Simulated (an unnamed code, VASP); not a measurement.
# SiC (Moissanite) in two plane-wave programs, part 2 of 3

Aim: how closely do two programs agree when they are given the same cell, functional and k mesh? The cell is taken from a series of VASP runs on this material, whose earlier steps may have relaxed, scaled or displaced it; both programs get it as it stands.

VASP 6.6.1 and the unnamed code.

So far: The structure; the unnamed code: zone-centre phonons, LDA.

**3. VASP: zone-centre phonons, LDA**

Level of this step: LDA; plane waves and PAW (Si, C) (VASP).

The same cell, functional (in two slightly different forms), mesh and smearing now go to VASP, with its own data sets and cutoff.

Lines of VASP's logs that name or quote its potential files are left out.

INCAR reads:

```
SYSTEM = SiC
PREC = Accurate
ENCUT = 520
EDIFF = 1E-08
NELM = 100
ISMEAR = 0
SIGMA = 0.03
LREAL = .FALSE.
ALGO = Normal
GGA = CA
NBANDS = 14
LORBIT = 11
LWAVE = .FALSE.
LCHARG = .FALSE.
KPAR = 8
IBRION = 6
NFREE = 2
POTIM = 0.015
NSW = 1
ISIF = 2
```

POSCAR reads:

```
SiC
1.0
    3.0580883953      0.0000000000      0.0000000000
   -1.5290441976      2.6483822373      0.0000000000
    0.0000000000      0.0000000000      5.0190806236
Si C
2 2
Direct
    0.6666666667      0.3333333333      0.5046005286
    0.3333333333      0.6666666667      0.0046005286
    0.6666666667      0.3333333333      0.8803994714
    0.3333333333      0.6666666667      0.3803994714
```

KPOINTS reads:

```
Automatic mesh
0
Gamma
12 12 6
0 0 0
```

Potentials, in the order of the species: Si and C (LDA family, release 64).

The run is started by

```console
> mpirun -np 8 vasp_std
```

Numbers of over 12 decimals in the logs are rounded to 6 here.

The program printed:

```text
[banner, memory and clock lines left out]
running    8 mpi-ranks, on    1 nodes
 distrk:  each k-point on    1 cores,    8 groups
 distr:  one band on    1 cores,    1 groups

 POSCAR found type information on POSCAR SiC
 POSCAR found :  2 types and       4 ions
|                                                                             |
|           W    W    AA    RRRRR   N    N  II  N    N   GGGG   !!!           |
|           W    W   A  A   R    R  NN   N  II  NN   N  G    G  !!!           |
|           W    W  A    A  R    R  N N  N  II  N N  N  G       !!!           |
|           W WW W  AAAAAA  RRRRR   N  N N  II  N  N N  G  GGG   !            |
|           WW  WW  A    A  R   R   N   NN  II  N   NN  G    G                |
|           W    W  A    A  R    R  N    N  II  N    N   GGGG   !!!           |
|                                                                             |
|     For optimal performance we recommend to set                             |
|       NCORE = 2 up to number-of-cores-per-socket                            |
|     NCORE specifies how many cores store one orbital (NPAR=cpu/NCORE).      |
|     This setting can greatly improve the performance of VASP for DFT.       |
|     The default, NCORE=1 might be grossly inefficient on modern             |
|     multi-core architectures or massively parallel machines. Do your        |
|     Unfortunately you need to use the default for GW and RPA                |
|     calculations (for HF NCORE is supported but not extensively tested      |
|     yet).                                                                   |
|                                                                             |

 LDA part: xc-table for (Slater(with rela. corr.)+CA(PZ))
 , standard interpolation
 POSCAR, INCAR and KPOINTS ok, starting setup
 FFT: planning ... GRIDC
 FFT: planning ... GRID_SOFT
 FFT: planning ... GRID
 WAVECAR not read
 entering main loop
       N       E                     dE             d eps       ncg     rms          rms(c)
DAV:   1     0.254339387584E+02    0.25434E+02   -0.74121E+03  2128   0.103E+03
DAV:   2    -0.347174767178E+02   -0.60151E+02   -0.54984E+02  2924   0.170E+02
DAV:   3    -0.374444218437E+02   -0.27269E+01   -0.27131E+01  2932   0.346E+01
DAV:   4    -0.374712589462E+02   -0.26837E-01   -0.26830E-01  2440   0.419E+00
DAV:   5    -0.374716077096E+02   -0.34876E-03   -0.34873E-03  2920   0.448E-01    0.131E+01
DAV:   6    -0.334429179518E+02    0.40287E+01   -0.94645E+00  2758   0.188E+01    0.608E+00
DAV:   7    -0.333202588766E+02    0.12266E+00   -0.11873E+00  2938   0.674E+00    0.247E+00
DAV:   8    -0.332814769544E+02    0.38782E-01   -0.66993E-02  2542   0.166E+00    0.725E-01
DAV:   9    -0.332759914956E+02    0.54855E-02   -0.91469E-03  2560   0.669E-01    0.119E-01
DAV:  10    -0.332760424402E+02   -0.50945E-04   -0.51785E-04  2698   0.160E-01    0.627E-02
DAV:  11    -0.332760460018E+02   -0.35616E-05   -0.15865E-05  2716   0.334E-02    0.188E-02
DAV:  12    -0.332760448486E+02    0.11532E-05   -0.29561E-06  2686   0.108E-02    0.655E-03
DAV:  13    -0.332760445112E+02    0.33743E-06   -0.12960E-06  2812   0.672E-03    0.140E-03
DAV:  14    -0.332760445290E+02   -0.17774E-07   -0.56642E-08  2554   0.188E-03    0.571E-04
DAV:  15    -0.332760445327E+02   -0.37362E-08   -0.56097E-10  1556   0.208E-04
   1 F= -.33276045E+02 E0= -.33276045E+02  d E =-.878041E-23
[... from here on, the cycles between the ionic steps are left out ...]
   2 F= -.33273748E+02 E0= -.33273748E+02  d E =-.759818E-19
   3 F= -.33273748E+02 E0= -.33273748E+02  d E =-.760064E-19
   4 F= -.33272887E+02 E0= -.33272887E+02  d E =-.107400E-17
   5 F= -.33272990E+02 E0= -.33272990E+02  d E =-.724016E-12
   6 F= -.33273814E+02 E0= -.33273814E+02  d E =-.976070E-21
   7 F= -.33273814E+02 E0= -.33273814E+02  d E =-.962439E-21
   8 F= -.33273306E+02 E0= -.33273306E+02  d E =-.216272E-12
 Finite differences progress:
  Degree of freedom:   4/  4
  Displacement:        1/  2
  Total:               7/  8
 bond charge predicted
       N       E                     dE             d eps       ncg     rms          rms(c)
DAV:   1    -0.332767091931E+02   -0.34032E-02   -0.18001E+00  2818   0.102E+01    0.413E-01
DAV:   2    -0.332739315266E+02    0.27777E-02   -0.17885E-02  3838   0.111E+00    0.153E-01
DAV:   3    -0.332732394102E+02    0.69212E-03   -0.17539E-03  3594   0.368E-01    0.528E-02
DAV:   4    -0.332732171026E+02    0.22308E-04   -0.48121E-04  3634   0.150E-01    0.340E-02
DAV:   5    -0.332732158863E+02    0.12163E-05   -0.14394E-05  3778   0.327E-02    0.850E-03
DAV:   6    -0.332732154425E+02    0.44379E-06   -0.35923E-06  3600   0.154E-02    0.215E-03
DAV:   7    -0.332732154185E+02    0.23987E-07   -0.27268E-07  3490   0.433E-03    0.123E-03
DAV:   8    -0.332732154177E+02    0.87653E-09   -0.56895E-08  3646   0.178E-03
   9 F= -.33273215E+02 E0= -.33273215E+02  d E =-.271983E-18
 Finite differences progress:
  Degree of freedom:   4/  4
  Displacement:        2/  2
  Total:               8/  8
```

OUTCAR, selected parts (step 3):

```text
ion  position               nearest neighbor table
   1  0.667  0.333  0.505-   4 1.87   4 1.87   4 1.87   3 1.89   2 3.07   2 3.07   2 3.07   2 3.07
                             2 3.07   2 3.07
   2  0.333  0.667  0.005-   3 1.87   3 1.87   3 1.87   4 1.89   1 3.07   1 3.07   1 3.07   1 3.07
                             1 3.07   1 3.07
   3  0.667  0.333  0.880-   2 1.87   2 1.87   2 1.87   1 1.89
   4  0.333  0.667  0.380-   1 1.87   1 1.87   1 1.87   2 1.89

  LATTYP: Found a hexagonal cell.
 ALAT       =     3.0580883953
 C/A-ratio  =     1.6412477256

 Subroutine GETGRP returns: Found 12 space group operations
 (whereof  6 operations were pure point group operations)

The static configuration has the point symmetry C_3v.
 The point group associated with its full space group is C_6v.

 Found     76 irreducible k-points:

   k-points           NKPTS =     76   k-points in BZ     NKDIM =     76   number of bands    NBANDS=     14

   dimension x,y,z NGX =    24 NGY =   24 NGZ =   40
   dimension x,y,z NGXF=    48 NGYF=   48 NGZF=   80

   ENCUT  =  520.0 eV  38.22 Ry    6.18 a.u.   5.69  5.69  9.33*2*pi/ulx,y,z

   NELECT =      16.0000    total number of electrons

 k-points in reciprocal lattice and weights: Automatic mesh
   0.00000000  0.00000000  0.00000000       0.001
   0.08333333  0.00000000  0.00000000       0.007
   0.16666667  0.00000000  0.00000000       0.007
   0.25000000  0.00000000  0.00000000       0.007
   0.33333333  0.00000000  0.00000000       0.007
   0.41666667  0.00000000  0.00000000       0.007
   0.50000000  0.00000000  0.00000000       0.003
   0.08333333  0.08333333  0.00000000       0.007
   0.16666667  0.08333333  0.00000000       0.014
[...]
13      16.4154      0.00000
    ...

 k-point     3 :       0.1667    0.0000    0.0000
  band No.  band energies     occupation
    ...
      4       4.9103      2.00000
      5       6.4002      2.00000
      6       6.8798      2.00000
      7       7.8956      2.00000
      8       8.1507      2.00000
      9      13.2786      0.00000
     10      15.2469      0.00000
     11      15.5577      0.00000
     12      15.8140      0.00000
     13      15.8489      0.00000
    ...

 k-point     4 :       0.2500    0.0000    0.0000
  band No.  band energies     occupation
    ...
      4       3.2543      2.00000
      5       5.4983      2.00000
      6       5.8738      2.00000
      7       7.3448      2.00000
      8       7.8310      2.00000
      9      12.4245      0.00000
     10      14.1916      0.00000
     11      15.8280      0.00000
     12      16.0262      0.00000
     13      16.4893      0.00000
    ...

 k-point     5 :       0.3333    0.0000    0.0000
  band No.  band energies     occupation
    ...
      4       2.0806      2.00000
      5       4.0807      2.00000
      6       5.4393      2.00000
      7       6.5115      2.00000
      8       7.5236      2.00000
      9      11.7288      0.00000
     10      13.2331      0.00000
     11      15.7066      0.00000
     12      15.8036      0.00000
     13      16.9670      0.00000
    ...

  Total       -0.0750625     -0.0750625      0.1630775     -0.0000000      0.0000000      0.0000000
  in kB       -2.9585503     -2.9585503      6.4276150     -0.0000000      0.0000000      0.0000000
  external PRESSURE =       0.1701715 kB  Pullay stress =       0.0000000 kB

  energy-cutoff  :      520.00
  volume of cell :       40.65
      direct lattice vectors                 reciprocal lattice vectors
     3.058088395  0.000000000  0.000000000     0.327001666  0.188794500  0.000000000
    -1.529044198  2.648382237  0.000000000     0.000000000  0.377589000  0.000000000
     0.000000000  0.000000000  5.019080624     0.000000000  0.000000000  0.199239677

 POSITION                                       TOTAL-FORCE (eV/Angst)
 -----------------------------------------------------------------------------------
      1.52904      0.88279      2.53263         0.000000      0.000000     -0.142550
     -0.00000      1.76559      0.02309        -0.000000      0.000000     -0.141635
      1.52904      0.88279      4.40380         0.000000     -0.000000      0.380027
     -0.00000      1.76559      1.90926        -0.000000      0.000000     -0.095842
 -----------------------------------------------------------------------------------
    total drift:                               -0.000000     -0.000000     -0.000201

  FREE ENERGIE OF THE ION-ELECTRON SYSTEM (eV)
  ---------------------------------------------------
  free  energy   TOTEN  =       -33.2732154177 eV

  energy  without entropy=      -33.2732154177  energy(sigma->0) =      -33.27321542

 Eigenvectors and eigenvalues of the dynamical matrix
 ----------------------------------------------------

   1 f  =   25.179490 THz   158.207399 2PiTHz  839.897365 cm-1   104.133955 meV
             X         Y         Z           dx          dy          dz
      1.529044  0.882794  2.532631     0.000000   -0.000000   -0.010691
     -0.000000  1.765588  0.023090     0.000000    0.000000    0.010691
      1.529044  0.882794  4.418796    -0.000000   -0.000000   -0.707026
     -0.000000  1.765588  1.909256    -0.000000   -0.000000    0.707026

   2 f  =   23.973828 THz   150.632005 2PiTHz  799.680833 cm-1    99.147742 meV
             X         Y         Z           dx          dy          dz
      1.529044  0.882794  2.532631    -0.356182   -0.151399   -0.000000
     -0.000000  1.765588  0.023090    -0.356182   -0.151399   -0.000000
      1.529044  0.882794  4.418796     0.544629    0.231500    0.000000
     -0.000000  1.765588  1.909256     0.544629    0.231500    0.000000

   3 f  =   23.973828 THz   150.632005 2PiTHz  799.680833 cm-1    99.147742 meV
             X         Y         Z           dx          dy          dz
      1.529044  0.882794  2.532631     0.151399   -0.356182    0.000000
     -0.000000  1.765588  0.023090     0.151399   -0.356182    0.000000
      1.529044  0.882794  4.418796    -0.231500    0.544629   -0.000000
     -0.000000  1.765588  1.909256    -0.231500    0.544629   -0.000000

   4 f  =   23.081863 THz   145.027623 2PiTHz  769.928076 cm-1    95.458872 meV
             X         Y         Z           dx          dy          dz
      1.529044  0.882794  2.532631    -0.000000    0.000000   -0.387021
     -0.000000  1.765588  0.023090     0.000000   -0.000000   -0.387021
      1.529044  0.882794  4.418796    -0.000000    0.000000    0.591789
     -0.000000  1.765588  1.909256     0.000000   -0.000000    0.591789

   5 f  =   22.977879 THz   144.374274 2PiTHz  766.459553 cm-1    95.028831 meV
             X         Y         Z           dx          dy          dz
      1.529044  0.882794  2.532631     0.334210    0.142060   -0.000000
     -0.000000  1.765588  0.023090    -0.334210   -0.142060   -0.000000
      1.529044  0.882794  4.418796     0.558381    0.237347    0.000000
     -0.000000  1.765588  1.909256    -0.558381   -0.237347    0.000000

   6 f  =   22.977879 THz   144.374274 2PiTHz  766.459553 cm-1    95.028831 meV
             X         Y         Z           dx          dy          dz
      1.529044  0.882794  2.532631    -0.142060    0.334210    0.000000
     -0.000000  1.765588  0.023090     0.142060   -0.334210    0.000000
      1.529044  0.882794  4.418796    -0.237347    0.558381   -0.000000
     -0.000000  1.765588  1.909256     0.237347   -0.558381   -0.000000

   7 f  =   17.912604 THz   112.548212 2PiTHz  597.500166 cm-1    74.080546 meV
             X         Y         Z           dx          dy          dz
      1.529044  0.882794  2.532631     0.000000    0.000000    0.707026
     -0.000000  1.765588  0.023090    -0.000000   -0.000000   -0.707026
      1.529044  0.882794  4.418796     0.000000    0.000000   -0.010691
     -0.000000  1.765588  1.909256    -0.000000   -0.000000    0.010691

   8 f  =    7.730309 THz    48.570965 2PiTHz  257.855356 cm-1    31.969975 meV
             X         Y         Z           dx          dy          dz
      1.529044  0.882794  2.532631    -0.558381   -0.237346    0.000000
     -0.000000  1.765588  0.023090     0.558381    0.237346   -0.000000
      1.529044  0.882794  4.418796     0.334210    0.142060    0.000000
     -0.000000  1.765588  1.909256    -0.334210   -0.142060    0.000000

   9 f  =    7.730309 THz    48.570965 2PiTHz  257.855356 cm-1    31.969975 meV
             X         Y         Z           dx          dy          dz
      1.529044  0.882794  2.532631     0.237346   -0.558381   -0.000000
     -0.000000  1.765588  0.023090    -0.237346    0.558381   -0.000000
      1.529044  0.882794  4.418796    -0.142060    0.334210   -0.000000
     -0.000000  1.765588  1.909256     0.142060   -0.334210   -0.000000

  10 f/i=    0.000378 THz     0.002378 2PiTHz    0.012625 cm-1     0.001565 meV
             X         Y         Z           dx          dy          dz
      1.529044  0.882794  2.532631     0.000000   -0.000000   -0.591789
     -0.000000  1.765588  0.023090     0.000000   -0.000000   -0.591789
      1.529044  0.882794  4.418796     0.000000   -0.000000   -0.387021
     -0.000000  1.765588  1.909256     0.000000   -0.000000   -0.387021

  11 f/i=    0.000493 THz     0.003100 2PiTHz    0.016457 cm-1     0.002040 meV
             X         Y         Z           dx          dy          dz
      1.529044  0.882794  2.532631     0.582175   -0.106228    0.000000
     -0.000000  1.765588  0.023090     0.582175   -0.106228    0.000000
      1.529044  0.882794  4.418796     0.380738   -0.069472    0.000000
     -0.000000  1.765588  1.909256     0.380738   -0.069472    0.000000

  12 f/i=    0.000493 THz     0.003100 2PiTHz    0.016457 cm-1     0.002040 meV
             X         Y         Z           dx          dy          dz
      1.529044  0.882794  2.532631    -0.106228   -0.582175    0.000000
     -0.000000  1.765588  0.023090    -0.106228   -0.582175    0.000000
      1.529044  0.882794  4.418796    -0.069472   -0.380738    0.000000
     -0.000000  1.765588  1.909256    -0.069472   -0.380738    0.000000

 ELASTIC MODULI CONTR FROM IONIC RELAXATION (kBar)
 Direction    XX          YY          ZZ          XY          YZ          ZX
 --------------------------------------------------------------------------------
 XX        -505.4436    266.0232    227.4642     -0.0000     -0.0000      0.0000
 YY         266.0232   -505.4436    227.4642     -0.0000      0.0000     -0.0000
 ZZ         227.4642    227.4642   -432.2099      0.0000      0.0000     -0.0000
 XY          -0.0000     -0.0000      0.0000   -385.7334      0.0000     -0.0000
 YZ           0.0000     -0.0000      0.0000      0.0000   -146.9036     -0.0000
 ZX           0.0000     -0.0000     -0.0000      0.0000     -0.0000   -146.9036
 --------------------------------------------------------------------------------

 total charge
# of ion       s       p       d       tot
------------------------------------------
    1        0.716   0.991   0.000   1.707
    2        0.716   0.991   0.000   1.707
    3        0.830   1.729   0.000   2.559
    4        0.830   1.729   0.000   2.559
--------------------------------------------------
tot          3.092   5.441   0.000   8.533

[... 1 further part left out ...]
```

CONTCAR:

```
SiC
   1.00000000000000
     3.0580883953000000    0.0000000000000000    0.0000000000000000
    -1.5290441976000000    2.6483822372999999    0.0000000000000000
     0.0000000000000000    0.0000000000000000    5.0190806235999998
  Si              C
     2     2
Direct
     0.6666666667000030    0.3333333332999970    0.5046005286000010
     0.3333333332999970    0.6666666667000030    0.0046005286000010
     0.6666666667000032    0.3333333332999971    0.8774108762518200
     0.3333333332999970    0.6666666667000030    0.3803994713999970
```

The last energy, forces, stress and levels in OUTCAR belong to the last displaced cell, not to the cell of POSCAR.

**4. Side by side**

Known differences besides the potentials themselves: the two LDA forms differ slightly; the cutoff is 420 eV in the unnamed code and 520 eV in VASP; VASP's log shows a relativistic correction to its local exchange, the unnamed code's none; VASP uses finite displacements, the unnamed code perturbation theory. Total energies have different zeros and are not compared.

The two programs side by side:

| quantity | unnamed code | VASP | difference |
| --- | --- | --- | --- |
| optical mode 1 to 2 (cm⁻¹) | 258.0 | 257.9 | +0.06 % |
| optical mode 3 (cm⁻¹) | 598.2 | 597.5 | +0.11 % |
| optical mode 4 to 5 (cm⁻¹) | 765.7 | 766.5 | -0.10 % |
| optical mode 6 (cm⁻¹) | 769.5 | 769.9 | -0.06 % |
| optical mode 7 to 8 (cm⁻¹) | 799.4 | 799.7 | -0.04 % |
| optical mode 9 (cm⁻¹) | 838.9 | 839.9 | -0.12 % |

Modes are paired by rising frequency and degeneracy, not by their patterns, so a pair may still set unlike modes beside each other.

(Continued in part 3 of 3.)

[Lines on the potential files, build, host, timing and source positions are cut from VASP's logs without a mark.]

[Logs are printed without paths, hosts, clocks, repeated set-up lines and the standing remarks that a program may print on its own settings, such as how far it seeks lower states.]

[Hosts, paths, dates, database ids (printed as entryN), source tags and the programs' standing remarks are cut or masked in the printed files.]
